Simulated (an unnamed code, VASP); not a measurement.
# SiO2 in two plane-wave programs

Aim: how closely do two programs agree when they are given the same cell, functional and k mesh? The two relaxations start from unlike cells of this crystal (the structure described is the unnamed code's start), so only their ends are compared.

Calculated with the unnamed code; plane waves, with VASP 6.6.1 beside it; r2SCAN.

## Step 1: Starting point

It takes space group P3_221 (No. 154, trigonal). Conventional cell: a = 5.021 Å, b = 5.021 Å, c = 5.509 Å, α = 90.00°, β = 90.00°, γ = 120.00°. Nearest to Si lie 4 O at 1.63 Å. Nearest to O lie 2 Si at 1.63 Å. Farther neighbours and most contacts between anions are not listed.

Coordinates:

```xyz
9
Lattice="5.0207 0.0000 0.0000 -2.5104 4.3481 0.0000 0.0000 0.0000 5.5092" Properties=species:S:1:pos:R:3 pbc="T T T"
Si   -0.1181    4.3481    3.6728
Si    3.8246    2.0717    1.8364
Si    1.3142    2.2763    0.0000
O     1.4384    1.1126    4.3769
O     3.3380    0.6894    2.5405
O     2.7547    2.5461    0.7041
O     0.2443    1.8020    1.1323
O    -1.0720    3.2355    2.9687
O     0.8276    3.6587    4.8051
```

## Step 2: VASP: relaxation of cell and atoms, r2SCAN

The relaxed volume is the usual yardstick between codes: in a stiff, nearly cubic crystal its relative difference is about their pressure difference at one cell divided by the bulk modulus.

Lines of VASP's logs that name or quote its potential files are left out.

The input, INCAR:

```
SYSTEM = SiO2
PREC = Accurate
ENCUT = 660
EDIFF = 1E-07
NELM = 120
ISMEAR = 0
SIGMA = 0.01
LREAL = .FALSE.
ALGO = Normal
METAGGA = R2SCAN
LASPH = .TRUE.
NBANDS = 33
LORBIT = 11
LWAVE = .FALSE.
LCHARG = .FALSE.
ISIF = 3
IBRION = 2
NSW = 80
EDIFFG = -0.005
GGA_COMPAT = .FALSE.
NELMIN = 4
EFERMI = MIDGAP
LMIXTAU = .TRUE.
KPAR = 2
```

The input, POSCAR:

```
SiO2
1.0
    4.9194226913      0.0000000000      0.0000000000
   -2.4597113456      4.2603445746      0.0000000000
    0.0000000000      0.0000000000      5.4138678676
Si O
3 6
Direct
    0.4684214374      0.9999999673      0.6666667574
    0.9999998900      0.4684215147      0.3333334241
    0.5315783426      0.5315784199      0.0000000907
    0.4133828228      0.2696864720      0.7842808426
    0.7303133853      0.1436963954      0.4509475093
    0.8563034619      0.5866170344      0.1176141760
    0.2696863948      0.4133829002      0.2157193388
    0.1436963181      0.7303134626      0.5490526722
    0.5866169571      0.8563035392      0.8823860055
```

The input, KPOINTS:

```
Automatic mesh
0
Gamma
6 6 4
0 0 0
```

Potentials, in the order of the species: Si and O (PBE family, release 64).

On the command line:

```console
mpirun -np 2 vasp_std
```

Numbers of over 12 decimals in the logs are rounded to 6 here.

What it wrote:

```text
[banner, memory and clock lines left out]
running    2 mpi-ranks, on    1 nodes
 distrk:  each k-point on    1 cores,    2 groups
 distr:  one band on    1 cores,    1 groups

 POSCAR found type information on POSCAR SiO
 POSCAR found :  2 types and       9 ions
|                                                                             |
|               ----> ADVICE to this user running VASP <----                  |
|                                                                             |
|     You enforced a specific xc type in the INCAR file but a different       |
|     [... a line on the potential file left out ...]
|     I HOPE YOU KNOW WHAT YOU ARE DOING!                                     |
|                                                                             |

 LDA part: xc-table for (None), standard interpolation
 POSCAR, INCAR and KPOINTS ok, starting setup
 FFT: planning ... GRIDC
 FFT: planning ... GRID_SOFT
 FFT: planning ... GRID
 WAVECAR not read
 entering main loop
       N       E                     dE             d eps       ncg     rms          rms(c)
DAV:   1     0.294509149926E+03    0.29451E+03   -0.29177E+04  1584   0.166E+03
DAV:   2    -0.915939898424E+02   -0.38610E+03   -0.37155E+03  2065   0.341E+02
DAV:   3    -0.112927043149E+03   -0.21333E+02   -0.21246E+02  2000   0.838E+01
DAV:   4    -0.113156729566E+03   -0.22969E+00   -0.22940E+00  1992   0.964E+00
DAV:   5    -0.113159898245E+03   -0.31687E-02   -0.31677E-02  1960   0.112E+00    0.260E+01
DAV:   6    -0.945027616998E+02    0.18657E+02   -0.22526E+01  1841   0.239E+01    0.149E+01
DAV:   7    -0.876164411804E+02    0.68863E+01   -0.19015E+00  1918   0.104E+01    0.494E+00
DAV:   8    -0.948489905180E+02   -0.72325E+01   -0.25774E+00  1701   0.917E+00    0.306E+00
DAV:   9    -0.892177276617E+02    0.56313E+01   -0.14069E+00  1623   0.729E+00    0.799E-01
DAV:  10    -0.893213969029E+02   -0.10367E+00   -0.33089E-01  1608   0.490E+00    0.749E-01
DAV:  11    -0.892895140356E+02    0.31883E-01   -0.59710E-03  2015   0.584E-01    0.624E-01
DAV:  12    -0.894702640195E+02   -0.18075E+00   -0.92691E-02  1603   0.250E+00    0.188E-01
DAV:  13    -0.894691631549E+02    0.11009E-02   -0.94169E-03  1999   0.640E-01    0.122E-01
DAV:  14    -0.894732963884E+02   -0.41332E-02   -0.23722E-03  1837   0.337E-01    0.676E-02
DAV:  15    -0.894757431034E+02   -0.24467E-02   -0.31420E-03  1614   0.515E-01    0.442E-02
DAV:  16    -0.894763654760E+02   -0.62237E-03   -0.20641E-04  1694   0.131E-01    0.390E-02
DAV:  17    -0.894767397896E+02   -0.37431E-03   -0.88285E-05  1925   0.719E-02    0.170E-02
DAV:  18    -0.894768093637E+02   -0.69574E-04   -0.89103E-05  1694   0.749E-02    0.127E-02
DAV:  19    -0.894768697580E+02   -0.60394E-04   -0.25597E-05  1665   0.445E-02    0.577E-03
DAV:  20    -0.894768701384E+02   -0.38036E-06   -0.10568E-06  1976   0.788E-03    0.164E-03
DAV:  21    -0.894768735378E+02   -0.33994E-05   -0.90568E-07  1831   0.868E-03    0.192E-03
DAV:  22    -0.894768730546E+02    0.48317E-06   -0.68751E-08  1408   0.270E-03    0.160E-03
DAV:  23    -0.894768740600E+02   -0.10054E-05   -0.29172E-07  1458   0.509E-03    0.287E-04
DAV:  24    -0.894768740887E+02   -0.28658E-07   -0.34640E-08  1375   0.180E-03
   1 F= -.89476874E+02 E0= -.89476874E+02  d E =-.894769E+02
 curvature:   0.00 expect dE= 0.000E+00 dE for cont linesearch  0.000E+00
 trial: gam= 0.00000 g(F)=  0.423E-05 g(S)=  0.486E-04 ort = 0.000E+00 (trialstep = 0.100E+01)
 search vector abs. value=  0.528E-04
 bond charge predicted
       N       E                     dE             d eps       ncg     rms          rms(c)
DAV:   1    -0.894770489371E+02   -0.17488E-03   -0.47986E-03  1848   0.477E-01    0.108E-01
DAV:   2    -0.894768792667E+02    0.16967E-03   -0.51563E-04  1874   0.138E-01    0.243E-02
DAV:   3    -0.894768666941E+02    0.12573E-04   -0.43140E-05  1758   0.412E-02    0.106E-02
DAV:   4    -0.894768684682E+02   -0.17741E-05   -0.80835E-06  1633   0.272E-02    0.506E-03
DAV:   5    -0.894768685249E+02   -0.56725E-07   -0.33863E-06  1629   0.173E-02    0.206E-03
DAV:   6    -0.894768682918E+02    0.23316E-06   -0.21806E-06  1628   0.153E-02    0.154E-03
DAV:   7    -0.894768695441E+02   -0.12523E-05   -0.53554E-07  1784   0.673E-03    0.529E-04
DAV:   8    -0.894768698260E+02   -0.28191E-06   -0.11890E-07  1202   0.317E-03    0.134E-04
DAV:   9    -0.894768698545E+02   -0.28456E-07   -0.18397E-08  1178   0.118E-03
   2 F= -.89476870E+02 E0= -.89476870E+02  d E =0.423418E-05
 trial-energy change:    0.000004  1 .order   -0.000001   -0.000053    0.000050
 step:   0.4324(harm=  0.5144)  dis= 0.00008  next Energy=   -89.476885 (dE=-0.110E-04)
 bond charge predicted
       N       E                     dE             d eps       ncg     rms          rms(c)
DAV:   1    -0.894769381805E+02   -0.68355E-04   -0.15437E-03  1845   0.270E-01    0.612E-02
DAV:   2    -0.894768866518E+02    0.51529E-04   -0.16509E-04  1863   0.780E-02    0.138E-02
DAV:   3    -0.894768830999E+02    0.35519E-05   -0.13890E-05  1757   0.234E-02    0.602E-03
DAV:   4    -0.894768845487E+02   -0.14488E-05   -0.25877E-06  1629   0.154E-02    0.289E-03
DAV:   5    -0.894768845217E+02    0.26952E-07   -0.10993E-06  1610   0.987E-03    0.117E-03
DAV:   6    -0.894768846465E+02   -0.12479E-06   -0.71210E-07  1612   0.874E-03    0.875E-04
DAV:   7    -0.894768847501E+02   -0.10357E-06   -0.16284E-07  1195   0.381E-03    0.274E-04
DAV:   8    -0.894768847886E+02   -0.38578E-07   -0.47312E-08  1182   0.192E-03
   3 F= -.89476885E+02 E0= -.89476885E+02  d E =-.107000E-04
 curvature:  -0.25 expect dE=-0.333E-05 dE for cont linesearch -0.293E-06
 trial: gam= 0.10343 g(F)=  0.618E-05 g(S)=  0.714E-05 ort = 0.787E-05 (trialstep = 0.886E+00)
 search vector abs. value=  0.155E-04
 reached required accuracy - stopping structural energy minimisation
```

Hardware: 2 MPI ranks of Intel Xeon Platinum 8488C (Sapphire Rapids), shared host.

Parts of OUTCAR (step 2):

```text
ion  position               nearest neighbor table
   1  0.468  1.000  0.667-   4 1.61   8 1.61   9 1.62   5 1.62   3 3.06   2 3.06   3 3.06   2 3.06

  LATTYP: Found a hexagonal cell.
 ALAT       =     4.9194226913
 C/A-ratio  =     1.1005087807

 Subroutine GETGRP returns: Found  6 space group operations
 (whereof  2 operations were pure point group operations)

The static configuration has the point symmetry C_2 .
 The point group associated with its full space group is D_3 .

 Found     24 irreducible k-points:

   k-points           NKPTS =     24   k-points in BZ     NKDIM =     24   number of bands    NBANDS=     33

   dimension x,y,z NGX =    42 NGY =   42 NGZ =   48
   dimension x,y,z NGXF=    84 NGYF=   84 NGZF=   96

   ENCUT  =  660.0 eV  48.51 Ry    6.96 a.u.  10.30 10.30 11.34*2*pi/ulx,y,z

   NELECT =      48.0000    total number of electrons

 k-points in reciprocal lattice and weights: Automatic mesh
   0.00000000  0.00000000  0.00000000       0.007
   0.16666667  0.00000000  0.00000000       0.042
   0.33333333  0.00000000  0.00000000       0.042
   0.50000000  0.00000000  0.00000000       0.021
   0.16666667  0.16666667  0.00000000       0.042
   0.33333333  0.16666667  0.00000000       0.083
   0.33333333  0.33333333  0.00000000       0.014
   0.00000000  0.00000000  0.25000000       0.014
   0.16666667  0.00000000  0.25000000       0.042
[...]
0.33333333  0.16666667  0.50000000       0.083
   0.33333333  0.33333333  0.50000000       0.014

 average (electrostatic) potential at core
       1 -89.5251       2 -89.5250       3 -89.5251       4 -76.2270       5 -76.2269
       6 -76.2269       7 -76.2269       8 -76.2270       9 -76.2269

 E-fermi :   3.9184

 k-point     1 :       0.0000    0.0000    0.0000
  band No.  band energies     occupation
    ...
     20      -0.4037      2.00000
     21      -0.4037      2.00000
     22      -0.1085      2.00000
     23       0.3086      2.00000
     24       0.3086      2.00000
     25       7.2234      0.00000
     26      10.6921      0.00000
     27      10.6921      0.00000
     28      11.2238      0.00000
     29      11.2238      0.00000
    ...

 k-point     2 :       0.1667    0.0000    0.0000
  band No.  band energies     occupation
    ...
     20      -0.4602      2.00000
     21      -0.3976      2.00000
     22      -0.1995      2.00000
     23       0.3548      2.00000
     24       0.3931      2.00000
     25       7.6567      0.00000
     26      10.6962      0.00000
     27      10.7664      0.00000
     28      11.2424      0.00000
     29      11.3561      0.00000
    ...

 k-point     3 :       0.3333    0.0000    0.0000
  band No.  band energies     occupation
    ...
     20      -0.5037      2.00000
     21      -0.4184      2.00000
     22      -0.2197      2.00000
     23       0.3661      2.00000
     24       0.5220      2.00000
     25       8.6934      0.00000
     26      10.7428      0.00000
     27      10.8686      0.00000
     28      11.3374      0.00000
     29      11.6966      0.00000
    ...

  Total       -0.0152798     -0.0152798      0.0294262     -0.0000000      0.0000000      0.0000000
  in kB       -0.2158319     -0.2158319      0.4156552     -0.0000000      0.0000000      0.0000000
  external PRESSURE =      -0.0053362 kB  Pullay stress =       0.0000000 kB

  energy-cutoff  :      660.00
  volume of cell :      113.43
      direct lattice vectors                 reciprocal lattice vectors
     4.918678992 -0.000000000 -0.000000000     0.203306620  0.117379144 -0.000000000
    -2.459339496  4.259700513  0.000000000     0.000000000  0.234758288  0.000000000
     0.000000000 -0.000000000  5.413573099     0.000000000  0.000000000  0.184720882

 POSITION                                       TOTAL-FORCE (eV/Angst)
 -----------------------------------------------------------------------------------
     -0.15524      4.25970      3.60905         0.000092     -0.000000      0.000000
      3.76663      1.99541      1.80452        -0.000046      0.000080      0.000000
      1.30729      2.26429      0.00000        -0.000046     -0.000080      0.000000
      1.37001      1.14880      4.24580        -0.004035     -0.001080     -0.001977
      3.23879      0.61207      2.44127         0.002952     -0.002955     -0.001977
      2.76922      2.49884      0.63675         0.001083      0.004034     -0.001977
      0.30988      1.76086      1.16778         0.001083     -0.004034      0.001977
     -1.08933      3.11090      2.97230        -0.004035      0.001080      0.001977
      0.77945      3.64763      4.77683         0.002952      0.002955      0.001977
 -----------------------------------------------------------------------------------
    total drift:                                0.003127      0.001093     -0.001290

  FREE ENERGIE OF THE ION-ELECTRON SYSTEM (eV)
  ---------------------------------------------------
  free  energy   TOTEN  =       -89.4768847886 eV

  energy  without entropy=      -89.4768847886  energy(sigma->0) =      -89.47688479

 reached required accuracy - stopping structural energy minimisation

 total charge
# of ion       s       p       d       tot
------------------------------------------
    1        0.634   1.002   0.000   1.636
    2        0.634   1.002   0.000   1.636
    3        0.634   1.002   0.000   1.636
    4        1.552   3.731   0.000   5.283
    5        1.552   3.731   0.000   5.283
    6        1.552   3.731   0.000   5.283
    7        1.552   3.731   0.000   5.283
    8        1.552   3.731   0.000   5.283
    9        1.552   3.731   0.000   5.283
--------------------------------------------------
tot         11.215  25.394   0.000  36.608

[... 3 further parts left out ...]
```

CONTCAR:

```
SiO2
   1.00000000000000
     4.9186789924035521   -0.0000000000000087   -0.0000000000000000
    -2.4593394961517911    4.2597005126661038    0.0000000000000000
     0.0000000000000000   -0.0000000000000000    5.4135730992987003
  Si              O
     3     6
Direct
     0.4684386356803578    0.9999999672999991    0.6666667574000016
     0.9999998899999988    0.4684387129803605    0.3333334240999974
     0.5315611443196374    0.5315612216196376    0.0000000906999986
     0.4133770877400091    0.2696896982879746    0.7842874698422870
     0.7303101590120223    0.1436874340520268    0.4509541365422901
     0.8563124232479696    0.5866227694599940    0.1176208032422860
     0.2696896210879747    0.4133771651400041    0.2157127115577101
     0.1436873567520265    0.7303102363120235    0.5490460449577090
     0.5866226921599929    0.8563125005479713    0.8823793782577132
```

(Continued in part 2 of 2.)

[Lines on the potential files, build, host, timing and source positions are cut from VASP's logs without a mark.]

[Logs are printed without paths, hosts, clocks, repeated set-up lines and the standing remarks that a program may print on its own settings, such as how far it seeks lower states.]

[Hosts, paths, dates, database ids (printed as entryN), source tags and the programs' standing remarks are cut or masked in the printed files.]

[VASP runs that did not converge can be left out without a line of their own.]
